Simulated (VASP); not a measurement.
**NiSe (Sederholmite): input slips in a relaxation and what they do**

Some relaxations of NiSe (Sederholmite) get a fault in the input on purpose. Which of them show, and how? The starting structure is a measured crystal structure from the Crystallography Open Database. The first relaxation on each setting starts from this cell expanded by 3 % in volume.

Program: VASP 6.6.1. Level of theory: Kohn-Sham DFT with plane waves and PAW; PBEsol. Results are calculated unless marked as measured.

## 1. Set-up

It takes space group P6_3/mmc (No. 194, hexagonal). Conventional cell: a = 3.661 Å, b = 3.661 Å, c = 5.356 Å, α = 90.00°, β = 90.00°, γ = 120.00°. Se has 6 Ni at 2.50 Å nearest. Nearest to Ni lie 6 Se at 2.50 Å and 2 Ni at 2.68 Å. Farther neighbours and most contacts between anions are not listed.

## 2. Reference relaxation

This run starts from the cell of an earlier relaxation, which isn't shown; the restart sets up the plane waves anew.

The input, INCAR:

```
SYSTEM = NiSe
PREC = Accurate
ENCUT = 450
EDIFF = 1E-06
NELM = 100
ISMEAR = 0
SIGMA = 0.05
LREAL = .FALSE.
ALGO = Normal
GGA = PS
NBANDS = 24
ISPIN = 2
MAGMOM = 0 0 1 -1
LASPH = .TRUE.
LMAXMIX = 4
LORBIT = 11
LWAVE = .FALSE.
LCHARG = .FALSE.
KPAR = 8
IBRION = 2
NSW = 50
ISIF = 3
EDIFFG = -0.006
```

The input, POSCAR:

```
NiSe
1.0
    3.6493582180      0.0000000000      0.0000000000
   -1.8246791091      3.1604369243      0.0000000000
    0.0000000000      0.0000000000      5.1117721020
Se Ni
2 2
Direct
    0.6666666667      0.3333333333      0.7500000000
    0.3333333333      0.6666666667      0.2500000000
    0.0000000000      0.0000000000      0.5000000000
    0.0000000000      0.0000000000      0.0000000000
```

The input, KPOINTS:

```
Automatic mesh
0
Gamma
12 12 6
0 0 0
```

The projector-augmented-wave data sets are Se and Ni (PBE family, release 64).

Command:

```bash
$ mpirun -np 8 vasp_std
```

The log of the run:

```text
[banner, memory and clock lines left out]
running    8 mpi-ranks, on    1 nodes
 distrk:  each k-point on    1 cores,    8 groups
 distr:  one band on    1 cores,    1 groups

 POSCAR found type information on POSCAR SeNi
 POSCAR found :  2 types and       4 ions
|                                                                             |
|           W    W    AA    RRRRR   N    N  II  N    N   GGGG   !!!           |
|           W    W   A  A   R    R  NN   N  II  NN   N  G    G  !!!           |
|           W    W  A    A  R    R  N N  N  II  N N  N  G       !!!           |
|           W WW W  AAAAAA  RRRRR   N  N N  II  N  N N  G  GGG   !            |
|           WW  WW  A    A  R   R   N   NN  II  N   NN  G    G                |
|           W    W  A    A  R    R  N    N  II  N    N   GGGG   !!!           |
|                                                                             |
|     For optimal performance we recommend to set                             |
|       NCORE = 2 up to number-of-cores-per-socket                            |
|     NCORE specifies how many cores store one orbital (NPAR=cpu/NCORE).      |
|     This setting can greatly improve the performance of VASP for DFT.       |
|     The default, NCORE=1 might be grossly inefficient on modern             |
|     multi-core architectures or massively parallel machines. Do your        |
|     Unfortunately you need to use the default for GW and RPA                |
|     calculations (for HF NCORE is supported but not extensively tested      |
|     yet).                                                                   |
|                                                                             |

|                                                                             |
|               ----> ADVICE to this user running VASP <----                  |
|                                                                             |
|     You enforced a specific xc type in the INCAR file but a different       |
|     [... a line on the potential file left out ...]
|     I HOPE YOU KNOW WHAT YOU ARE DOING!                                     |
|                                                                             |

 LDA part: xc-table for (Slater+PW92), standard interpolation
 POSCAR, INCAR and KPOINTS ok, starting setup
 FFT: planning ... GRIDC
 FFT: planning ... GRID_SOFT
 FFT: planning ... GRID
 WAVECAR not read
 entering main loop
       N       E                     dE             d eps       ncg     rms          rms(c)
DAV:   1     0.191922698075E+03    0.19192E+03   -0.12819E+04  7336   0.134E+03
DAV:   2    -0.823885462345E+01   -0.20016E+03   -0.18716E+03  7688   0.290E+02
DAV:   3    -0.224040040416E+02   -0.14165E+02   -0.13584E+02  9272   0.887E+01
DAV:   4    -0.227106104872E+02   -0.30661E+00   -0.30619E+00  8048   0.131E+01
DAV:   5    -0.227184246655E+02   -0.78142E-02   -0.78133E-02 10504   0.206E+00    0.160E+01
DAV:   6    -0.248719543399E+02   -0.21535E+01   -0.24340E+01  8192   0.904E+01    0.195E+01
DAV:   7    -0.211208704448E+02    0.37511E+01   -0.87529E+00  8520   0.689E+01    0.458E+00
DAV:   8    -0.211871689506E+02   -0.66299E-01   -0.96324E-01  9680   0.889E+00    0.233E+00
DAV:   9    -0.211645803702E+02    0.22589E-01   -0.70687E-02  9760   0.424E+00    0.639E-01
DAV:  10    -0.211639226685E+02    0.65770E-03   -0.77928E-03 10536   0.992E-01    0.274E-01
DAV:  11    -0.211638406605E+02    0.82008E-04   -0.18125E-03 11064   0.567E-01    0.109E-01
DAV:  12    -0.211638873701E+02   -0.46710E-04   -0.27638E-04 11368   0.361E-01    0.444E-02
DAV:  13    -0.211639070109E+02   -0.19641E-04   -0.65626E-05 10544   0.901E-02    0.296E-02
DAV:  14    -0.211639081402E+02   -0.11294E-05   -0.11436E-05 11064   0.889E-02    0.148E-02
DAV:  15    -0.211639108887E+02   -0.27484E-05   -0.54808E-06 10392   0.442E-02    0.824E-03
DAV:  16    -0.211639116176E+02   -0.72893E-06   -0.75613E-07  4344   0.224E-02
   1 F= -.21163912E+02 E0= -.21161212E+02  d E =-.211639E+02  mag=    -0.0000
 curvature:   0.00 expect dE= 0.000E+00 dE for cont linesearch  0.000E+00
 trial: gam= 0.00000 g(F)=  0.106E-47 g(S)=  0.647E-04 ort = 0.000E+00 (trialstep = 0.100E+01)
 search vector abs. value=  0.647E-04
 bond charge predicted
       N       E                     dE             d eps       ncg     rms          rms(c)
DAV:   1    -0.211647750782E+02   -0.86419E-03   -0.99303E-03  7896   0.138E+00    0.265E-01
DAV:   2    -0.211654931953E+02   -0.71812E-03   -0.94689E-03  8352   0.192E+00    0.310E-01
DAV:   3    -0.211639392267E+02    0.15540E-02   -0.35249E-03  8408   0.126E+00    0.553E-02
DAV:   4    -0.211639044415E+02    0.34785E-04   -0.23106E-04  7920   0.101E-01    0.205E-02
DAV:   5    -0.211638993250E+02    0.51165E-05   -0.93226E-06 10088   0.543E-02    0.715E-03
DAV:   6    -0.211638988822E+02    0.44279E-06   -0.31894E-06  7544   0.132E-02
   2 F= -.21163899E+02 E0= -.21161201E+02  d E =0.127354E-04  mag=     0.0000
 trial-energy change:    0.000013  1 .order    0.000000   -0.000065    0.000065
 step:   0.3647(harm=  0.4977)  dis= 0.00000  next Energy=   -21.163923 (dE=-0.112E-04)
 bond charge predicted
       N       E                     dE             d eps       ncg     rms          rms(c)
DAV:   1    -0.211642739005E+02   -0.37458E-03   -0.40201E-03  7904   0.883E-01    0.167E-01
DAV:   2    -0.211645597077E+02   -0.28581E-03   -0.37971E-03  8368   0.122E+00    0.198E-01
DAV:   3    -0.211639368536E+02    0.62285E-03   -0.14160E-03  8392   0.793E-01    0.357E-02
DAV:   4    -0.211639214024E+02    0.15451E-04   -0.88667E-05  8152   0.683E-02    0.120E-02
DAV:   5    -0.211639194842E+02    0.19182E-05   -0.27831E-06  7920   0.294E-02    0.438E-03
DAV:   6    -0.211639194342E+02    0.49949E-07   -0.14022E-06  4224   0.932E-03
   3 F= -.21163919E+02 E0= -.21161221E+02  d E =-.781665E-05  mag=    -0.0000
 curvature:  -0.23 expect dE=-0.293E-05 dE for cont linesearch -0.387E-06
 trial: gam= 0.00000 g(F)=  0.623E-46 g(S)=  0.127E-04 ort =-0.104E-04 (trialstep = 0.873E+00)
 search vector abs. value=  0.127E-04
 reached required accuracy - stopping structural energy minimisation
```

It took 49 s on 8 MPI ranks of AMD EPYC 9R14 (Zen 4), shared host; peak memory 2.3 GiB.

The logs omit lines about the potential files and the build; timing stands in the text.

OUTCAR, selected parts (step 2):

```text
ion  position               nearest neighbor table
   1  0.667  0.333  0.750-   3 2.46   4 2.46   3 2.46   4 2.46   3 2.46   4 2.46
   2  0.333  0.667  0.250-   3 2.46   4 2.46   3 2.46   4 2.46   3 2.46   4 2.46
   3  0.000  0.000  0.500-   1 2.46   2 2.46   1 2.46   2 2.46   1 2.46   2 2.46   4 2.56   4 2.56

  LATTYP: Found a hexagonal cell.
 ALAT       =     3.6493582180
 C/A-ratio  =     1.4007317990

 Subroutine GETGRP returns: Found 24 space group operations
 (whereof 12 operations were pure point group operations)

The static configuration has the point symmetry D_3d.
 The point group associated with its full space group is D_6h.

 Found     76 irreducible k-points:

   k-points           NKPTS =     76   k-points in BZ     NKDIM =     76   number of bands    NBANDS=     24

   dimension x,y,z NGX =    28 NGY =   28 NGZ =   36
   dimension x,y,z NGXF=    56 NGYF=   56 NGZF=   72

   ENCUT  =  450.0 eV  33.07 Ry    5.75 a.u.   6.31  6.31  8.84*2*pi/ulx,y,z

   NELECT =      32.0000    total number of electrons

 k-points in reciprocal lattice and weights: Automatic mesh
   0.00000000  0.00000000  0.00000000       0.001
   0.08333333 -0.00000000  0.00000000       0.007
   0.16666667  0.00000000  0.00000000       0.007
   0.25000000  0.00000000  0.00000000       0.007
   0.33333333 -0.00000000  0.00000000       0.007
   0.41666667 -0.00000000  0.00000000       0.007
   0.50000000  0.00000000  0.00000000       0.003
   0.08333333  0.08333333  0.00000000       0.007
   0.16666667  0.08333333  0.00000000       0.014
[...]
0.33333333  0.25000000  0.50000000       0.014
   0.33333333  0.33333333  0.50000000       0.002

 average (electrostatic) potential at core
       1 -51.3535       2 -51.3535       3 -83.3444       4 -83.3444

 E-fermi :   7.8433

 spin component 1
 k-point     1 :       0.0000    0.0000    0.0000
  band No.  band energies     occupation
    ...
     11       6.4173      1.00000
     12       6.4173      1.00000
     13       6.5759      1.00000
     14       6.5759      1.00000
     15       7.7906      0.93215
     16       8.1374      0.00000
     17       9.4160      0.00000
     18       9.4160      0.00000
     19      10.4965      0.00000
     20      11.4847      0.00000
    ...

 k-point     2 :       0.0833   -0.0000    0.0000
  band No.  band energies     occupation
    ...
     11       6.2150      1.00000
     12       6.4727      1.00000
     13       6.5577      1.00000
     14       6.5750      1.00000
     15       7.7644      0.98721
     16       8.2852      0.00000
     17       8.9326      0.00000
     18       9.3887      0.00000
     19      11.1679      0.00000
     20      12.0226      0.00000
    ...

 k-point     3 :       0.1667    0.0000    0.0000
  band No.  band energies     occupation
    ...
     11       6.0420      1.00000
     12       6.4918      1.00000
     13       6.5241      1.00000
     14       6.5729      1.00000
     15       7.6729      1.00000
     16       8.2592      0.00000
     17       8.5635      0.00000
     18       9.3870      0.00000
     19      11.9295      0.00000
     20      13.0633      0.00000
    ...

 k-point     4 :       0.2500    0.0000    0.0000
  band No.  band energies     occupation
    ...
     12       6.3746      1.00000
     13       6.4897      1.00000
     14       6.5717      1.00000
     15       7.4705      1.00000
     16       7.6502      1.00000
     17       8.7253      0.00000
     18       9.4843      0.00000
     19      12.0280      0.00000
     20      13.4477      0.00000
     21      13.8810      0.00000
    ...

 k-point     5 :       0.3333   -0.0000    0.0000
  band No.  band energies     occupation
    ...
     12       6.1915      1.00000
     13       6.4568      1.00000
     14       6.5735      1.00000
     15       7.1100      1.00000
     16       7.1964      1.00000
     17       8.7043      0.00000
     18       9.6307      0.00000
     19      11.9095      0.00000
     20      13.0368      0.00000
     21      13.3697      0.00000
    ...

 k-point     6 :       0.4167   -0.0000    0.0000
  band No.  band energies     occupation
    ...
     12       6.0693      1.00000
     13       6.4178      1.00000
     14       6.5782      1.00000
     15       6.7037      1.00000
     16       6.9612      1.00000
     17       8.6310      0.00000
     18       9.7480      0.00000
     19      11.8971      0.00000
     20      12.5123      0.00000
     21      13.2366      0.00000
    ...

  Total        0.0224407      0.0224407     -0.0064762     -0.0000000     -0.0000000      0.0000000
  in kB        0.6101513      0.6101513     -0.1760856     -0.0000000     -0.0000000      0.0000000
  external PRESSURE =       0.3480724 kB  Pullay stress =       0.0000000 kB

  energy-cutoff  :      450.00
  volume of cell :       58.93
      direct lattice vectors                 reciprocal lattice vectors
     3.648907273  0.000000000  0.000000000     0.274054648  0.158225525  0.000000000
    -1.824453637  3.160046395 -0.000000000    -0.000000000  0.316451050 -0.000000000
    -0.000000000  0.000000000  5.110388813    -0.000000000 -0.000000000  0.195679827

 POSITION                                       TOTAL-FORCE (eV/Angst)
 -----------------------------------------------------------------------------------
      1.82445      1.05335      3.83279         0.000000      0.000000      0.000000
     -0.00000      2.10670      1.27760        -0.000000     -0.000000     -0.000000
     -0.00000      0.00000      2.55519        -0.000000      0.000000      0.000000
     -1.82445      3.16005      5.11039        -0.000000      0.000000      0.000000
 -----------------------------------------------------------------------------------
    total drift:                               -0.000000      0.000000      0.000000

  FREE ENERGIE OF THE ION-ELECTRON SYSTEM (eV)
  ---------------------------------------------------
  free  energy   TOTEN  =       -21.1639194342 eV

  energy  without entropy=      -21.1585220852  energy(sigma->0) =      -21.16122076

 reached required accuracy - stopping structural energy minimisation

 total charge
# of ion       s       p       d       tot
------------------------------------------
    1        1.479   2.244   0.091   3.814
    2        1.479   2.244   0.091   3.814
    3        0.411   0.467   8.463   9.342
    4        0.411   0.467   8.463   9.342
--------------------------------------------------
tot          3.781   5.422  17.109  26.312

 magnetization (x)
# of ion       s       p       d       tot
------------------------------------------
    1        0.000   0.000   0.000   0.000
    2        0.000   0.000   0.000   0.000
    3       -0.000  -0.000   0.000   0.000
    4        0.000   0.000  -0.000  -0.000
--------------------------------------------------
tot          0.000   0.000   0.000   0.000

[... 1 further part left out ...]
```

CONTCAR:

```
NiSe
   1.00000000000000
     3.6489072734311767    0.0000000000000143    0.0000000000000000
    -1.8244536368155637    3.1600463948476922   -0.0000000000000000
    -0.0000000000000000    0.0000000000000000    5.1103888134779298
  Se              Ni
     2     2
Direct
     0.6666666667000030    0.3333333332999970    0.7500000000000000
     0.3333333332999970    0.6666666667000030    0.2500000000000000
     0.0000000000000000    0.0000000000000000    0.5000000000000000
     0.0000000000000000    1.0000000000000000    1.0000000000000000
```

The moments of the start collapse, so the state is non-magnetic; other starts or orders were not tried. The PAW data sets were made with PBE, which is usual practice but a small mismatch for other functionals. The run keeps the 24 symmetry operations of its start, so it cannot find a distortion of lower symmetry.

The reference relaxation ends at 14.732 Å³ an atom.

## 3. Relaxation with a leftover external pressure of 100 kbar

A slip made on purpose: a leftover external pressure of 100 kbar. Against step 2 the input has PSTRESS = 100 (also changed: NELM).

Changes to INCAR since step 2:

```diff
@@ -4,3 +4,3 @@
 EDIFF = 1E-06
-NELM = 100
+NELM = 60
 ISMEAR = 0
@@ -23 +23,2 @@
 EDIFFG = -0.006
+PSTRESS = 100
```

The input, POSCAR:

```
NiSe
1.0
    3.6975528527      0.0000000000      0.0000000000
   -1.8487764264      3.2021747023      0.0000000000
    0.0000000000      0.0000000000      5.4092351323
Se Ni
2 2
Direct
    0.6666666667      0.3333333333      0.7500000000
    0.3333333333      0.6666666667      0.2500000000
    0.0000000000      0.0000000000      0.5000000000
    0.0000000000      0.0000000000      0.0000000000
```

KPOINTS is that of step 2.

Command:

```bash
$ mpirun -np 8 vasp_std
```

The log of the run:

```text
[banner, memory and clock lines left out]
running    8 mpi-ranks, on    1 nodes
[...]
[... a notice as in an earlier step ...]

 [... a notice as in an earlier step ...]

 LDA part: xc-table for (Slater+PW92), standard interpolation
 POSCAR, INCAR and KPOINTS ok, starting setup
[...]
entering main loop
       N       E                     dE             d eps       ncg     rms          rms(c)
DAV:   1     0.189030079972E+03    0.18903E+03   -0.12655E+04  7352   0.131E+03
DAV:   2    -0.810773828358E+01   -0.19714E+03   -0.18438E+03  7640   0.284E+02
DAV:   3    -0.223263427133E+02   -0.14219E+02   -0.13600E+02  9320   0.873E+01
DAV:   4    -0.226478176629E+02   -0.32147E+00   -0.32108E+00  8032   0.133E+01
[...]
DAV:  16    -0.209891647415E+02   -0.53728E-05   -0.41502E-05 10840   0.188E-01    0.905E-03
DAV:  17    -0.209891665410E+02   -0.17995E-05   -0.94032E-06  9224   0.275E-02    0.348E-03
DAV:  18    -0.209891667680E+02   -0.22705E-06   -0.14180E-06  4128   0.376E-02
   1 F= -.16991702E+02 E0= -.16989528E+02  d E =-.169917E+02  mag=    -0.0000
[... from here on, the cycles between the ionic steps are left out ...]
   2 F= -.16823376E+02 E0= -.16821551E+02  d E =0.168325E+00  mag=     0.0000
   3 F= -.17581973E+02 E0= -.17579288E+02  d E =-.590271E+00  mag=     0.0000
   4 F= -.17582475E+02 E0= -.17579792E+02  d E =-.590773E+00  mag=     0.0000
   5 F= -.17582363E+02 E0= -.17579682E+02  d E =-.590662E+00  mag=     0.0000
   6 F= -.17597202E+02 E0= -.17594529E+02  d E =-.148381E-01  mag=    -0.0000
   7 F= -.17603685E+02 E0= -.17601051E+02  d E =-.213220E-01  mag=     0.0000
   8 F= -.17603695E+02 E0= -.17601063E+02  d E =-.213320E-01  mag=     0.0000
   9 F= -.17603126E+02 E0= -.17600483E+02  d E =0.569076E-03  mag=     0.0000
  10 F= -.17604131E+02 E0= -.17601496E+02  d E =-.435810E-03  mag=     0.0000
[...]
reached required accuracy - stopping structural energy minimisation
```

Elapsed: 2.7 min, on 8 MPI ranks; peak memory 2.6 GiB; 22 min of CPU time.

Parts of OUTCAR (step 3):

```text
  Total        3.4794413      3.4794413      3.4743835     -0.0000000     -0.0000000      0.0000000
  in kB      100.6539895    100.6539895    100.5076767     -0.0000000     -0.0000000      0.0000000
  external PRESSURE =       0.6052186 kB  Pullay stress =     100.0000000 kB

 POSITION                                       TOTAL-FORCE (eV/Angst)
 -----------------------------------------------------------------------------------
      1.78931      1.03306      3.74530        -0.000000      0.000000      0.000000
     -0.00000      2.06612      1.24843         0.000000     -0.000000      0.000000
      0.00000     -0.00000      2.49687         0.000000      0.000000      0.000000
      3.57863     -0.00000      0.00000         0.000000      0.000000      0.000000
 -----------------------------------------------------------------------------------
    total drift:                               -0.000000      0.000000     -0.000000

  FREE ENERGIE OF THE ION-ELECTRON SYSTEM (eV)
  ---------------------------------------------------
  free  energy   TOTEN  =       -21.0609651336 eV

  energy  without entropy=      -21.0556941232  energy(sigma->0) =      -21.05832963

 magnetization (x)
# of ion       s       p       d       tot
------------------------------------------
    1        0.000   0.000   0.000   0.000
    2        0.000   0.000   0.000   0.000
    3       -0.000  -0.000  -0.000  -0.000
    4        0.000   0.000   0.000   0.000
--------------------------------------------------
tot          0.000   0.000   0.000   0.000

[... 2 parts as in an earlier step ...]

[... 2 further parts left out ...]
[key lines of the parts left out:]
E-fermi :   8.7548
```

Logs of long relaxations may skip ionic steps without a mark.

With a leftover external pressure of 100 kbar the cell ends at 13.846 Å³ an atom, -6.01 % from the reference.

(Continued in part 2 of 2.)

[Lines on the potential files, build, host, timing and source positions are cut from VASP's logs without a mark.]

[Logs are printed without paths, hosts, clocks, repeated set-up lines and the standing remarks that a program may print on its own settings, such as how far it seeks lower states.]

[Hosts, paths, dates, database ids (printed as entryN), source tags and the programs' standing remarks are cut or masked in the printed files.]
